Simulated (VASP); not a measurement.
# ScZn (Cmmm) in VASP: a series of runs

ScZn is run at these levels: PBEsol; tasks: single point.

All numbers are computed with VASP 6.6.1; they aren't measurements. Logs are shortened: lines on timing, memory, paths and dates and some standing lists are left out, and cuts for length are marked.

**1. The cell of the first run**

The structure is orthorhombic, space group Cmmm (No. 65). The conventional cell has a = 4.667 Å, b = 4.809 Å, c = 3.350 Å, α = 90.00°, β = 90.00°, γ = 90.00°. Within 3.8 Å of Sc (site symmetry mmm) lie 8 Zn at 2.87 to 2.93 Å and 6 Sc at 3.35 Å. Zn (site symmetry mmm) has 8 Sc at 2.87 to 2.93 Å and 6 Zn at 3.35 Å within 3.8 Å.

**2. Single point, PBEsol (strain +0.0300 x Voigt [0, 0, 0, 0, 0, 1])**

Input file INCAR:

```
SYSTEM = ScZn
PREC = Accurate
ENCUT = 520
EDIFF = 1E-7
ISMEAR = 0
SIGMA = 0.15
LREAL = .FALSE.
LASPH = .TRUE.
NELM = 60
ALGO = Fast
ISIF = 2
LWAVE = .FALSE.
LCHARG = .FALSE.
GGA = PS
NBANDS = 18
```

Input file KPOINTS:

```
regular mesh
0
G
  14 14 14
  0 0 0
```

Input file POSCAR:

```
ScZn
1.0
    3.3500000000      0.0502500000      0.0000000000
    0.0502500000      3.3500000000      0.0000000000
    0.0000000000      0.0000000000      3.3500000000
Sc Zn
1 1
Direct
    0.0000000000      0.0000000000      0.0000000000
    0.5000000000      0.5000000000      0.5000000000
```

Potentials or basis: VASP PAW PBE potentials, release 64 (Sc_sv, Zn).

On the command line:

```
$ cat potpaw_PBE.64/Sc_sv/POTCAR potpaw_PBE.64/Zn/POTCAR > POTCAR
$ mpirun -np 1 vasp_std > vasp.out
```

OUTCAR:

```text
SYSTEM = ScZn
   PREC = Accurate
   ENCUT = 520
   EDIFF = 1E-7
   ISMEAR = 0
   LREAL = .FALSE.
   LASPH = .TRUE.
   NELM = 60
   ISIF = 2
   GGA = PS

 ion  position               nearest neighbor table
   1  0.000  0.000  0.000-   2 2.87   2 2.87   2 2.87   2 2.87   2 2.93   2 2.93   2 2.93   2 2.93

   2  0.500  0.500  0.500-   1 2.87   1 2.87   1 2.87   1 2.87   1 2.93   1 2.93   1 2.93   1 2.93

  LATTYP: Found a base centered orthorhombic cell.
 ALAT       =     4.6665512024
 B/A-ratio  =     1.0304568528
 C/A-ratio  =     0.7178749048

  Lattice vectors:

 A1 = (  -0.0502500000,  -3.3500000000,   0.0000000000)
 A2 = (   3.3500000000,   0.0502500000,   0.0000000000)
 A3 = (   0.0000000000,   0.0000000000,   3.3500000000)

Analysis of symmetry for initial positions (statically):
=====================================================================
 Subroutine PRICEL returns:
 Original cell was already a primitive cell.

 Routine SETGRP: Setting up the symmetry group for a
 base centered orthorhombic supercell.

 Subroutine GETGRP returns: Found  8 space group operations
 (whereof  8 operations were pure point group operations)
 out of a pool of  8 trial point group operations.

The static configuration has the point symmetry D_2h.

Analysis of symmetry for dynamics (positions and initial velocities):
=====================================================================
 Subroutine PRICEL returns:
 Original cell was already a primitive cell.

 Routine SETGRP: Setting up the symmetry group for a
 base centered orthorhombic supercell.

 Subroutine GETGRP returns: Found  8 space group operations
 (whereof  8 operations were pure point group operations)
 out of a pool of  8 trial point group operations.

The dynamic configuration has the point symmetry D_2h.

 Subroutine INISYM returns: Found  8 space group operations
 (whereof  8 operations are pure point group operations),
 and found     1 'primitive' translations

----------------------------------------------------------------------------------------

                                     Primitive cell

  volume of cell :      37.5869

  direct lattice vectors                    reciprocal lattice vectors
     3.350000000  0.050250000  0.000000000     0.298574642 -0.004478620  0.000000000
     0.050250000  3.350000000  0.000000000    -0.004478620  0.298574642  0.000000000
     0.000000000  0.000000000  3.350000000     0.000000000  0.000000000  0.298507463

  length of vectors
     3.350376854  3.350376854  3.350000000     0.298608230  0.298608230  0.298507463

  position of ions in fractional coordinates (direct lattice)
     0.000000000  0.000000000  0.000000000
     0.500000000  0.500000000  0.500000000

  ion indices of the primitive-cell ions
   primitive index   ion index
                 1           1
                 2           2

----------------------------------------------------------------------------------------

 KPOINTS: regular mesh

Automatic generation of k-mesh.
 Grid dimensions read from file:
 generate k-points for:   14   14   14

 Generating k-lattice:

  Cartesian coordinates                     Fractional coordinates (reciprocal lattice)
     0.021326760 -0.000319901  0.000000000     0.071428571  0.000000000  0.000000000
    -0.000319901  0.021326760  0.000000000     0.000000000  0.071428571  0.000000000
     0.000000000  0.000000000  0.021321962     0.000000000  0.000000000  0.071428571

  Length of vectors
     0.021329159  0.021329159  0.021321962

  Shift w.r.t. Gamma in fractional coordinates (k-lattice)
     0.000000000  0.000000000  0.000000000

 Subroutine IBZKPT returns following result:
 ===========================================

 Found    456 irreducible k-points:

 Following reciprocal coordinates:
            Coordinates               Weight
  0.000000  0.000000  0.000000      1.000000
  0.071429  0.000000  0.000000      4.000000
  0.142857 -0.000000  0.000000      4.000000
  0.214286  0.000000  0.000000      4.000000
  0.285714  0.000000  0.000000      4.000000
  0.357143  0.000000  0.000000      4.000000
[... 16 lines left out ...]
  0.214286  0.142857  0.000000      4.000000
  0.285714  0.142857  0.000000      4.000000
 [... further k-points ...]
   k-points           NKPTS =    456   k-points in BZ     NKDIM =    456   number of bands    NBANDS=     18
   number of dos      NEDOS =    301   number of ions     NIONS =      2
   total plane-waves  NPLWV =  21952
   dimension x,y,z NGX =    28 NGY =   28 NGZ =   28
   dimension x,y,z NGXF=    56 NGYF=   56 NGZF=   56
   ions per type =               1   1
   NGX,Y,Z   is equivalent  to a cutoff of  13.89, 13.89, 13.90 a.u.
   NGXF,Y,Z  is equivalent  to a cutoff of  27.79, 27.79, 27.79 a.u.
 SYSTEM =  ScZn
   PREC   = accura    normal or accurate (medium, high low for compatibility)
   ISTART =      0    job   : 0-new  1-cont  2-samecut
   ICHARG =      2    charge: 1-file 2-atom 10-const
   ISPIN  =      1    spin polarized calculation?
   LNONCOLLINEAR =      F non collinear calculations
   LSORBIT =      F    spin-orbit coupling
   LASPH  =      T    aspherical Exc in radial PAW
   ENCUT  =  520.0 eV  38.22 Ry    6.18 a.u.   6.23  6.23  6.23*2*pi/ulx,y,z
   NELM   =     60;   NELMIN=  2; NELMDL= -5     # of ELM steps
   EDIFF  = 0.1E-06   stopping-criterion for ELM
   LREAL  =      F    real-space projection
   EDIFFG = 0.1E-05   stopping-criterion for IOM
   NSW    =      0    number of steps for IOM
   IBRION =     -1    ionic relax: 0-MD 1-quasi-New 2-CG
   NFREE  =      0    steps in history (QN), initial steepest desc. (CG)
   ISIF   =      2    stress and relaxation
   ISYM   =      2    0-nonsym 1-usesym 2-fastsym
   POTIM  = 0.5000    time-step for ionic-motion
   TEBEG  =    0.0;   TEEND  =   0.0 temperature during run
   PSTRESS=    0.0 pullay stress
   NELECT =      23.0000    total number of electrons
   NUPDOWN=      -1.0000    fix difference up-down
   EMIN   =  10.00;   EMAX   =-10.00  energy-range for DOS
   EFERMI =   0.00;   METHOD = LEGACY
   ISMEAR =     0;   SIGMA  =   0.15  broadening in eV -4-tet -1-fermi 0-gaus
   EFERMI_NEDOS =   21; number of points for ismear=-14 and -15
   IALGO  =     68    algorithm
   IMIX   =      4    mixing-type and parameters
     AMIX     =   0.40;   BMIX     =  1.00
     AMIX_MAG =   1.60;   BMIX_MAG =  1.00
  volume/ion in A,a.u.               =      18.79       126.82
  Fermi-wavevector in a.u.,A,eV,Ry     =   1.389863  2.626460 26.282621  1.931718
  Thomas-Fermi vector in A             =   2.513853
   LORBIT       =      0    0 simple, 1 ext, 2 COOP (PROOUT), +10 PAW based schemes
   GGA     = PS    functional components
   LHFCALC =     F    Hartree Fock is set to
   AEXX    =    0.0000 exact exchange contribution
   IVDW    =     0    specifies the selected vdW correction
   LEPSILON=     F    determine dielectric tensor
   LRPA    =     F    only Hartree local field effects (RPA)
 non-spin polarized calculation
 RMM-DIIS sequential band-by-band and
 Gauss-broadening in eV      SIGMA  =   0.15
  energy-cutoff  :      520.00
  volume of cell :       37.59
 maximum number of plane-waves:      1036
 NGX is ok and might be reduce to    28
   NGX = 13   NGY = 13   NGZ = 13

 number of electron      22.9999993 magnetization

 Free energy of the ion-electron system (eV)
  ---------------------------------------------------
  ext. energy  EPLUGINS =         0.00000000
  ---------------------------------------------------
  free energy    TOTEN  =        -8.95045438 eV

  energy without entropy =       -8.92820336  energy(sigma->0) =       -8.93932887

 E-fermi :   3.5224     XC(G=0): -10.9310

 val. band max:        3.5208505323   @ k =   0.2143   0.2143   0.2143
 cond. band min:       3.5235046057   @ k =   0.4286   0.2143   0.2143
 fundamental gap:      0.0026540734
 Fermi energy:         3.5224373298

 k-point     1 :       0.0000    0.0000    0.0000
  band No.  band energies     occupation
      1     -45.9302      2.00000
      2     -24.5687      2.00000
      3     -24.5656      2.00000
      4     -24.5654      2.00000
      5      -4.0929      2.00000
      6      -3.6098      2.00000
[... 10 lines left out ...]
     17       8.9203      0.00000
     18       8.9680      0.00000

 k-point     2 :       0.0714    0.0000    0.0000
  band No.  band energies     occupation
      1     -45.9295      2.00000
      2     -24.5764      2.00000
      3     -24.5661      2.00000
      4     -24.5649      2.00000
      5      -4.0169      2.00000
      6      -3.6051      2.00000
[... 10 lines left out ...]
     17       9.1465      0.00000
     18       9.1572      0.00000

 k-point     3 :       0.1429   -0.0000    0.0000
  band No.  band energies     occupation
      1     -45.9273      2.00000
      2     -24.6015      2.00000
      3     -24.5642      2.00000
      4     -24.5627      2.00000
      5      -3.8009      2.00000
      6      -3.5929      2.00000
[... 10 lines left out ...]
     17       9.7087      0.00000
     18       9.7138      0.00000

 k-point     4 :       0.2143    0.0000    0.0000
  band No.  band energies     occupation
      1     -45.9242      2.00000
      2     -24.6379      2.00000
      3     -24.5612      2.00000
      4     -24.5597      2.00000
      5      -3.5916      2.00000
      6      -3.5752      2.00000
[... 375 lines left out ...]
      4     -24.5598      2.00000
      5      -3.6103      2.00000
      6      -3.5295      2.00000
[... 10 lines left out ...]
     17       8.8597      0.00000
     18      10.2560      0.00000

 k-point    23 :       0.2143    0.1429    0.0000
  band No.  band energies     occupation
      1     -45.9214      2.00000
      2     -24.6339      2.00000
      3     -24.5943      2.00000
      4     -24.5568      2.00000
      5      -3.5678      2.00000
      6      -3.4999      2.00000
[... 10 lines left out ...]
     17       9.2962      0.00000
     18      10.8621      0.00000

 k-point    24 :       0.2857    0.1429    0.0000
  band No.  band energies     occupation
      1     -45.9180      2.00000
      2     -24.6735      2.00000
      3     -24.5904      2.00000
      4     -24.5533      2.00000
      5      -3.5454      2.00000
      6      -3.4659      2.00000
[... 10 lines left out ...]
     17       9.9436      0.00000
     18      11.5901      0.00000

 [... further k-points ...]
[... 5 lines left out ...]
  --------------------------------------------------------------------------------------
  -------------------------------------------------------------------------------------
  Total       -0.7279700     -0.7279700     -0.7174817     -0.4588571      0.0000000      0.0000000
  in kB      -31.0304005    -31.0304005    -30.5833251    -19.5592122      0.0000000      0.0000000
  external PRESSURE =     -30.8813753 kB  Pullay stress =       0.0000000 kB

 VOLUME and BASIS-vectors are now :
 -----------------------------------------------------------------------------
  energy-cutoff  :      520.00
  volume of cell :       37.59
      direct lattice vectors                 reciprocal lattice vectors
     3.350000000  0.050250000  0.000000000     0.298574642 -0.004478620  0.000000000
     0.050250000  3.350000000  0.000000000    -0.004478620  0.298574642  0.000000000
     0.000000000  0.000000000  3.350000000     0.000000000  0.000000000  0.298507463

 POSITION                                       TOTAL-FORCE (eV/Angst)
 -----------------------------------------------------------------------------------
      0.00000      0.00000      0.00000        -0.000000      0.000000      0.000000
      1.70013      1.70013      1.67500         0.000000      0.000000      0.000000
 -----------------------------------------------------------------------------------
    total drift:                                0.000000      0.000000      0.000000

  FREE ENERGIE OF THE ION-ELECTRON SYSTEM (eV)
  ---------------------------------------------------
  free  energy   TOTEN  =        -8.9504543797 eV

  energy  without entropy=       -8.9282033553  energy(sigma->0) =       -8.93932887
```

Run time: 3 min. Hardware: 1 thread of AMD EPYC 9R45 (Zen 5), shared host; peak memory 0.39 GiB.

Results:

```yaml
Free_energy: -8.9505 eV
Pressure: -3.1 GPa
Band_gap_on_the_k_mesh: zero (an odd number of electrons rules out a gap without spin polarisation)
```

Stress tensor (GPa, compression positive):
```
-3.10 -1.96  0.00
-1.96 -3.10  0.00
 0.00  0.00 -3.06
```

Caveat: the cell differs from its parent crystal (strain +0.0300 x Voigt [0, 0, 0, 0, 0, 1]); the cell stands under tension; the PAW data sets were made with another functional, which shifts forces and pressure a little.

**3. Single point, PBEsol (strain -0.0200 x Voigt [0, 0, 0, 0, 0, 1])**

Input file INCAR:

```
  PREC = Accurate
  ENCUT = 520
  EDIFF = 1E-6
  ISMEAR = 0
  SIGMA = 0.15
  LREAL = False
  LASPH = True
  NELM = 60
  ALGO = Fast
  ISIF = 2
  LWAVE = False
  LCHARG = True
  GGA = PS
  LELF = True
  LVHAR = True
  NBANDS = 18
```

Input file KPOINTS:

```
regular mesh
0
Gamma
  14 14 14
```

Input file POSCAR:

```
ScZn
1.0
    3.3500000000     -0.0335000000      0.0000000000
   -0.0335000000      3.3500000000      0.0000000000
    0.0000000000      0.0000000000      3.3500000000
Sc Zn
1 1
Direct
    0.0000000000      0.0000000000      0.0000000000
    0.5000000000      0.5000000000      0.5000000000
```

Potentials or basis: VASP PAW PBE potentials, release 64 (Sc_sv, Zn).

On the command line:

```
$ cat potpaw_PBE.64/Sc_sv/POTCAR potpaw_PBE.64/Zn/POTCAR > POTCAR
$ mpirun -np 1 vasp_std > vasp.out
```

Wall time 3.1 min (1 thread of AMD EPYC 9R45 (Zen 5), shared host); peak memory 0.39 GiB.

It converged, with:

* Free energy: -8.9542 eV
* Pressure: -3.1 GPa
* Band gap on the k mesh: zero (an odd number of electrons rules out a gap without spin polarisation)

Stress tensor (GPa, compression positive):
```
-3.13  1.31  0.00
 1.31 -3.13  0.00
 0.00  0.00 -3.11
```

Levels at points of the mesh, in eV from the Fermi level:
```tsv
k point	band 9	band 10	band 11	band 12	band 13	band 14	band 15	band 16
(0.00, 0.00, 0.00)	-6.84	-6.83	0.09	0.09	2.91	2.91	2.93	5.37
(0.50, 0.00, 0.00)	-6.81	-4.41	-3.61	0.37	1.22	1.22	2.94	3.89
(0.50, 0.50, 0.00)	-6.67	-3.55	-0.70	-0.48	0.24	2.10	2.13	3.63
(0.00, 0.00, 0.50)	-6.81	-4.41	-3.61	0.38	1.16	1.28	2.94	3.89
(0.50, 0.00, 0.50)	-6.67	-3.54	-0.59	-0.59	0.23	2.11	2.12	3.63
(0.50, 0.50, 0.50)	-6.66	-1.70	-1.66	-1.63	0.76	3.69	3.69	4.83
```

Caveat: the cell differs from its parent crystal (strain -0.0200 x Voigt [0, 0, 0, 0, 0, 1]); the cell stands under tension; the PAW data sets were made with another functional, which shifts forces and pressure a little.

**4. Single point, PBEsol (strain +0.0100 x Voigt [0, 0, 0, 0, 0, 1])**

Input file INCAR:

```
PREC = Accurate
ENCUT = 520
EDIFF = 1E-6
ISMEAR = 0
SIGMA = 0.15
LREAL = F
LASPH = T
NELM = 60
ALGO = Fast
ISIF = 2
LWAVE = F
LCHARG = F
GGA = PS
NBANDS = 18
```

KPOINTS is that of step 3.

Input file POSCAR:

```
ScZn
1.0
    3.3500000000      0.0167500000      0.0000000000
    0.0167500000      3.3500000000      0.0000000000
    0.0000000000      0.0000000000      3.3500000000
Sc Zn
1 1
Direct
    0.0000000000      0.0000000000      0.0000000000
    0.5000000000      0.5000000000      0.5000000000
```

On the command line:

```
$ cat potpaw_PBE.64/Sc_sv/POTCAR potpaw_PBE.64/Zn/POTCAR > POTCAR
$ mpirun -np 1 vasp_std > vasp.out
```

Wall time 2.9 min (1 thread of AMD EPYC 9R45 (Zen 5), shared host); peak memory 0.39 GiB.

The run converged. Its results:

| Quantity | Value |
| --- | --- |
| Free energy | -8.9564 eV |
| Pressure | -3.1 GPa |
| Band gap on the k mesh | zero (an odd number of electrons rules out a gap without spin polarisation) |

Stress tensor (GPa, compression positive):
```
-3.15 -0.66  0.00
-0.66 -3.15  0.00
 0.00  0.00 -3.15
```

Levels at points of the mesh, in eV from the Fermi level:
| k point | band 10 | band 11 | band 12 | band 13 | band 14 | band 15 |
| --- | --- | --- | --- | --- | --- | --- |
| (0.00, 0.00, 0.00) | -6.83 | 0.09 | 0.09 | 2.91 | 2.91 | 2.92 |
| (0.50, 0.00, 0.00) | -4.41 | -3.61 | 0.37 | 1.22 | 1.22 | 2.94 |
| (0.50, 0.50, 0.00) | -3.54 | -0.65 | -0.54 | 0.24 | 2.11 | 2.12 |
| (0.00, 0.00, 0.50) | -4.41 | -3.61 | 0.38 | 1.19 | 1.25 | 2.94 |
| (0.50, 0.00, 0.50) | -3.54 | -0.59 | -0.59 | 0.24 | 2.11 | 2.12 |
| (0.50, 0.50, 0.50) | -1.68 | -1.66 | -1.64 | 0.76 | 3.69 | 3.69 |

Caveat: the cell differs from its parent crystal (strain +0.0100 x Voigt [0, 0, 0, 0, 0, 1]); the cell stands under tension; the PAW data sets were made with another functional, which shifts forces and pressure a little.

**5. The runs side by side**

```csv
cell,further INCAR settings,gap on the mesh (eV),pressure (GPa)
"a = 3.350 Å, angles 90.0, 90.0, 88.3°, 2 atoms",ALGO = Fast; EDIFF = 1e-07; NBANDS = 18,none,-3.1
"a = 3.350 Å, angles 90.0, 90.0, 91.1°, 2 atoms",ALGO = Fast; EDIFF = 1e-06; NBANDS = 18,none,-3.1
"a = 3.350 Å, angles 90.0, 90.0, 89.4°, 2 atoms",ALGO = Fast; EDIFF = 1e-06; NBANDS = 18,none,-3.1
```

Alike in all rows: task single point; level PBEsol; potentials or basis VASP PAW PBE potentials, release 64 (Sc_sv, Zn); no spin polarisation; k mesh 14 × 14 × 14; cutoff (eV) 520; smearing gaussian 0.15 eV.

Caveats: the cell stands under tension; the PAW data sets were made with another functional, which shifts forces and pressure a little.

Absolute energies hang on the potentials; compare differences alone.
